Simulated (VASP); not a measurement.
# Zr3Cu in VASP: notebook

Zr3Cu is run at these levels: r2SCAN+D3(BJ); tasks: single point.

Program: VASP 6.6.1. These are calculated values, not measurements. Logs are shortened: lines on timing, memory, paths and dates and some standing lists are left out, and cuts for length are marked.

## (1) The cell of the first run

Symmetry: Pm-3m, No. 221, cubic system. The conventional cell has a = 4.312 Å, b = 4.312 Å, c = 4.312 Å, α = 90.00°, β = 90.00°, γ = 90.00°. Within 4.0 Å of Zr (site symmetry 4/mmm) lie 8 Zr at 3.05 Å and 4 Cu at 3.05 Å. Cu (site symmetry m-3m) has 12 Zr at 3.05 Å within 4.0 Å.

## (2) Single point, r2SCAN+D3(BJ)

POSCAR reads:

```
Zr3Cu
1.0
    4.3115170000      0.0000000000      0.0000000000
    0.0000000000      4.3115170000      0.0000000000
    0.0000000000      0.0000000000      4.3115170000
Zr Cu
3 1
Direct
    0.5000000000      0.5000000000      0.0000000000
    0.5000000000      0.0000000000      0.5000000000
    0.0000000000      0.5000000000      0.5000000000
    0.0000000000      0.0000000000      0.0000000000
```

INCAR.step1 reads:

```
SYSTEM = Zr3Cu
  PREC = Accurate
  ENCUT = 520
  ISMEAR = -1
  SIGMA = 0.1
  LREAL = .False.
  LASPH = .True.
  NELM = 100
  NBANDS = 32
  GGA = PE
  ALGO = Normal
  EDIFF = 1E-4
  LWAVE = .True.
  LCHARG = .False.
```

INCAR.step2 reads:

```
SYSTEM = Zr3Cu
  PREC = Accurate
  ENCUT = 520
  EDIFF = 1E-6
  ISMEAR = -1
  SIGMA = 0.1
  LREAL = .False.
  LASPH = .True.
  NELM = 100
  ALGO = Normal
  ISIF = 2
  LWAVE = .False.
  LCHARG = .False.
  METAGGA = R2SCAN
  LMIXTAU = .True.
  IVDW = 12
  VDW_S6 = 1.0
  VDW_S8 = 0.78981345
  VDW_A1 = 0.49484001
  VDW_A2 = 5.73083694
  NBANDS = 32
  ISTART = 1
```

KPOINTS reads:

```
regular mesh
0
Gamma
  8 8 8
  0 0 0
```

Potentials or basis: VASP PAW PBE potentials, release 64 (Zr_sv, Cu).

On the command line:

```console
cat potpaw_PBE.64/Zr_sv/POTCAR potpaw_PBE.64/Cu/POTCAR > POTCAR
cp INCAR.step1 INCAR
mpirun -np 1 vasp_std > vasp.out
cp INCAR.step2 INCAR
mpirun -np 1 vasp_std > vasp.out
```

OUTCAR:

```text
SYSTEM = Zr3Cu
   PREC = Accurate
   ENCUT = 520
   EDIFF = 1E-6
   ISMEAR = -1
   LREAL = .False.
   LASPH = .True.
   NELM = 100
   ISIF = 2
   METAGGA = R2SCAN
   IVDW = 12
   ISTART = 1
 IVDW          = 12

 ion  position               nearest neighbor table
   1  0.500  0.500  0.000-   2 3.05   3 3.05   4 3.05   2 3.05   3 3.05   2 3.05   4 3.05   2 3.05
                             3 3.05   4 3.05   3 3.05   4 3.05
   2  0.500  0.000  0.500-   1 3.05   3 3.05   4 3.05   1 3.05   4 3.05   1 3.05   3 3.05   1 3.05
                             3 3.05   4 3.05   4 3.05   3 3.05
   3  0.000  0.500  0.500-   1 3.05   2 3.05   4 3.05   1 3.05   4 3.05   2 3.05   4 3.05   4 3.05
                             1 3.05   2 3.05   1 3.05   2 3.05
   4  0.000  0.000  0.000-   1 3.05   2 3.05   3 3.05   2 3.05   3 3.05   1 3.05   3 3.05   3 3.05
                             1 3.05   2 3.05   2 3.05   1 3.05

  LATTYP: Found a simple cubic cell.
 ALAT       =     4.3115170000

  Lattice vectors:

 A1 = (   4.3115170000,   0.0000000000,   0.0000000000)
 A2 = (   0.0000000000,   4.3115170000,   0.0000000000)
 A3 = (   0.0000000000,   0.0000000000,   4.3115170000)

Analysis of symmetry for initial positions (statically):
=====================================================================
 Subroutine PRICEL returns:
 Original cell was already a primitive cell.

 Routine SETGRP: Setting up the symmetry group for a
 simple cubic supercell.

 Subroutine GETGRP returns: Found 48 space group operations
 (whereof 48 operations were pure point group operations)
 out of a pool of 48 trial point group operations.

The static configuration has the point symmetry O_h .

Analysis of symmetry for dynamics (positions and initial velocities):
=====================================================================
 Subroutine PRICEL returns:
 Original cell was already a primitive cell.

 Routine SETGRP: Setting up the symmetry group for a
 simple cubic supercell.

 Subroutine GETGRP returns: Found 48 space group operations
 (whereof 48 operations were pure point group operations)
 out of a pool of 48 trial point group operations.

The dynamic configuration has the point symmetry O_h .

 Subroutine INISYM returns: Found 48 space group operations
 (whereof 48 operations are pure point group operations),
 and found     1 'primitive' translations

----------------------------------------------------------------------------------------

                                     Primitive cell

  volume of cell :      80.1476
[... 93 lines left out ...]
   EDIFF  = 0.1E-05   stopping-criterion for ELM
   LREAL  =      F    real-space projection
   EDIFFG = 0.1E-04   stopping-criterion for IOM
   NSW    =      0    number of steps for IOM
   IBRION =     -1    ionic relax: 0-MD 1-quasi-New 2-CG
   NFREE  =      0    steps in history (QN), initial steepest desc. (CG)
   ISIF   =      2    stress and relaxation
   ISYM   =      2    0-nonsym 1-usesym 2-fastsym
   POTIM  = 0.5000    time-step for ionic-motion
   TEBEG  =    0.0;   TEEND  =   0.0 temperature during run
   PSTRESS=    0.0 pullay stress
   NELECT =      47.0000    total number of electrons
   NUPDOWN=      -1.0000    fix difference up-down
   EMIN   =  10.00;   EMAX   =-10.00  energy-range for DOS
   EFERMI =   0.00;   METHOD = LEGACY
   ISMEAR =    -1;   SIGMA  =   0.10  broadening in eV -4-tet -1-fermi 0-gaus
   EFERMI_NEDOS =   21; number of points for ismear=-14 and -15
   IALGO  =     38    algorithm
   IMIX   =      4    mixing-type and parameters
     AMIX     =   0.40;   BMIX     =  1.00
     AMIX_MAG =   1.60;   BMIX_MAG =  1.00
  volume/ion in A,a.u.               =      20.04       135.22
  Fermi-wavevector in a.u.,A,eV,Ry     =   1.370284  2.589462 25.547374  1.877679
  Thomas-Fermi vector in A             =   2.496084
   LORBIT       =      0    0 simple, 1 ext, 2 COOP (PROOUT), +10 PAW based schemes
   METAGGA = R2SCAN    functional components
   LHFCALC =     F    Hartree Fock is set to
   AEXX    =    0.0000 exact exchange contribution
   IVDW    =    12    specifies the selected vdW correction
   LEPSILON=     F    determine dielectric tensor
   LRPA    =     F    only Hartree local field effects (RPA)
 non-spin polarized calculation
  energy-cutoff  :      520.00
  volume of cell :       80.15
 maximum number of plane-waves:      2192
   NGX = 17   NGY = 17   NGZ = 17

 number of electron      46.9999997 magnetization

 Free energy of the ion-electron system (eV)
  ---------------------------------------------------
  ext. energy  EPLUGINS =         0.00000000
  ---------------------------------------------------
  free energy    TOTEN  =       -78.88205675 eV

  energy without entropy =      -78.71734389  energy(sigma->0) =      -78.79970032

 E-fermi :   8.6787     XC(G=0): -12.3339

 val. band max:        8.6690249869   @ k =   0.5000   0.3750   0.3750
 cond. band min:       8.7023029797   @ k =   0.5000   0.3750   0.2500
 fundamental gap:      0.0332779929
 Fermi energy:         8.6786667692

 k-point     1 :       0.0000    0.0000    0.0000
  band No.  band energies     occupation
      1     -41.5595      2.00000
      2     -41.2887      2.00000
      3     -41.2887      2.00000
      4     -19.3358      2.00000
      5     -19.3358      2.00000
      6     -19.3358      2.00000
[... 829 lines left out ...]
     31      12.3469      0.00000
     32      12.8838      0.00000

 [... further k-points ...]

------------------------ aborting loop because EDIFF is reached ----------------------------------------

 Edisp (eV)   -1.02349

 E8    (eV) :    -0.4133

  FORCE on cell =-STRESS in cart. coord.  units (eV):
  Direction    XX          YY          ZZ          XY          YZ          ZX
  --------------------------------------------------------------------------------------
  -------------------------------------------------------------------------------------
  Total      -1.28132    -1.28132    -1.28132    -0.00000     0.00000     0.00000
  in kB     -25.61397   -25.61397   -25.61397    -0.00000     0.00000     0.00000
  external pressure =      -25.61 kB  Pullay stress =        0.00 kB

 VOLUME and BASIS-vectors are now :
 -----------------------------------------------------------------------------
  energy-cutoff  :      520.00
  volume of cell :       80.15
      direct lattice vectors                 reciprocal lattice vectors
     4.311517000  0.000000000  0.000000000     0.231936926  0.000000000  0.000000000
     0.000000000  4.311517000  0.000000000     0.000000000  0.231936926  0.000000000
     0.000000000  0.000000000  4.311517000     0.000000000  0.000000000  0.231936926

 POSITION                                       TOTAL-FORCE (eV/Angst)
 -----------------------------------------------------------------------------------
      2.15576      2.15576      0.00000         0.000000      0.000000      0.000000
      2.15576      0.00000      2.15576         0.000000      0.000000      0.000000
      0.00000      2.15576      2.15576         0.000000      0.000000      0.000000
      0.00000      0.00000      0.00000         0.000000      0.000000      0.000000
 -----------------------------------------------------------------------------------
    total drift:                                0.000000     -0.000000     -0.000000

  FREE ENERGIE OF THE ION-ELECTRON SYSTEM (eV)
  ---------------------------------------------------
  free  energy   TOTEN  =       -79.9055498146 eV

  energy  without entropy=      -79.7408369566  energy(sigma->0) =      -79.82319339
```

OUTCAR.step1:

```text
SYSTEM = Zr3Cu
   PREC = Accurate
   ENCUT = 520
   ISMEAR = -1
   LREAL = .False.
   LASPH = .True.
[... 1071 lines left out ...]
      2.15576      0.00000      2.15576         0.000000      0.000000      0.000000
      0.00000      2.15576      2.15576         0.000000      0.000000      0.000000
      0.00000      0.00000      0.00000         0.000000      0.000000      0.000000
 -----------------------------------------------------------------------------------
    total drift:                                0.000000     -0.000000     -0.000000

  FREE ENERGIE OF THE ION-ELECTRON SYSTEM (eV)
  ---------------------------------------------------
  free  energy   TOTEN  =       -29.2390960028 eV

  energy  without entropy=      -29.0705995739  energy(sigma->0) =      -29.15484779
```

Run time: 2.8 min. Hardware: 1 thread of AMD EPYC 9R45 (Zen 5), shared host; peak memory 0.21 GiB.

What came out:

```yaml
Free_energy: -79.9055 eV
Pressure: -2.6 GPa
Band_gap_on_the_k_mesh: zero (an odd number of electrons rules out a gap without spin polarisation)
Dispersion_energy_per_atom: -0.256 eV
```

Caveat: the PAW data sets were made with another functional, which shifts forces and pressure a little.

## (3) Single point, r2SCAN+D3(BJ)

POSCAR reads:

```
Zr3Cu
1.0
    4.3115170000     -0.0215575850     -0.0215575850
   -0.0215575850      4.3115170000     -0.0215575850
   -0.0215575850     -0.0215575850      4.3115170000
Zr Cu
3 1
Direct
    0.5000000000      0.5000000000      0.0000000000
    0.5000000000      0.0000000000      0.5000000000
    0.0000000000      0.5000000000      0.5000000000
    0.0000000000      0.0000000000      0.0000000000
```

INCAR.step1 reads:

```
ALGO = Normal ; EDIFF = 1E-4
ENCUT = 520 ; GGA = PE
ISMEAR = -1 ; LASPH = True
LCHARG = False ; LREAL = False
LWAVE = True ; NBANDS = 32
NELM = 100 ; PREC = Accurate
SIGMA = 0.1
```

INCAR.step2 reads:

```
ALGO = Normal ; EDIFF = 1E-6
ENCUT = 520 ; ISIF = 2
ISMEAR = -1 ; ISTART = 1
IVDW = 12 ; LASPH = True
LCHARG = False ; LMIXTAU = True
LREAL = False ; LWAVE = False
METAGGA = R2SCAN ; NBANDS = 32
NELM = 100 ; PREC = Accurate
SIGMA = 0.1 ; VDW_A1 = 0.49484001
VDW_A2 = 5.73083694 ; VDW_S6 = 1.0
VDW_S8 = 0.78981345
```

KPOINTS reads:

```
k-points
0
Gamma
  8 8 8
```

Potentials or basis: VASP PAW PBE potentials, release 64 (Zr_sv, Cu).

On the command line:

```console
cat potpaw_PBE.64/Zr_sv/POTCAR potpaw_PBE.64/Cu/POTCAR > POTCAR
cp INCAR.step1 INCAR
mpirun -np 1 vasp_std > vasp.out
cp INCAR.step2 INCAR
mpirun -np 1 vasp_std > vasp.out
```

Wall time 5 min (1 thread of AMD EPYC 9R45 (Zen 5), shared host); peak memory 0.26 GiB.

The run converged. Its results:

```yaml
Free_energy: -79.9038 eV
Pressure: -2.5 GPa
Band_gap_on_the_k_mesh: zero (an odd number of electrons rules out a gap without spin polarisation)
Dispersion_energy_per_atom: -0.256 eV
```

Stress tensor (GPa, compression positive):
```
-2.54  0.25  0.25
 0.25 -2.54  0.25
 0.25  0.25 -2.54
```

Levels at points of the mesh, in eV from the Fermi level:
| k point | band 21 | band 22 | band 23 | band 24 | band 25 | band 26 | band 27 | band 28 |
| --- | --- | --- | --- | --- | --- | --- | --- | --- |
| (0.00, 0.00, 0.00) | -1.06 | -0.95 | -0.45 | -0.45 | 2.81 | 2.83 | 2.83 | 3.36 |
| (0.50, 0.00, 0.00) | -1.08 | -0.83 | -0.75 | 0.85 | 1.15 | 1.15 | 1.78 | 2.21 |
| (0.50, 0.50, 0.00) | -1.14 | -0.98 | -0.26 | -0.22 | -0.12 | 1.34 | 1.36 | 2.53 |
| (0.50, 0.50, 0.50) | -1.40 | 0.62 | 0.62 | 0.72 | 1.05 | 1.22 | 1.22 | 1.89 |

Caveat: the PAW data sets were made with another functional, which shifts forces and pressure a little.

(Continued in part 2 of 2.)

The gap in the log of VASP goes by the Fermi energy; the results here count the filled bands.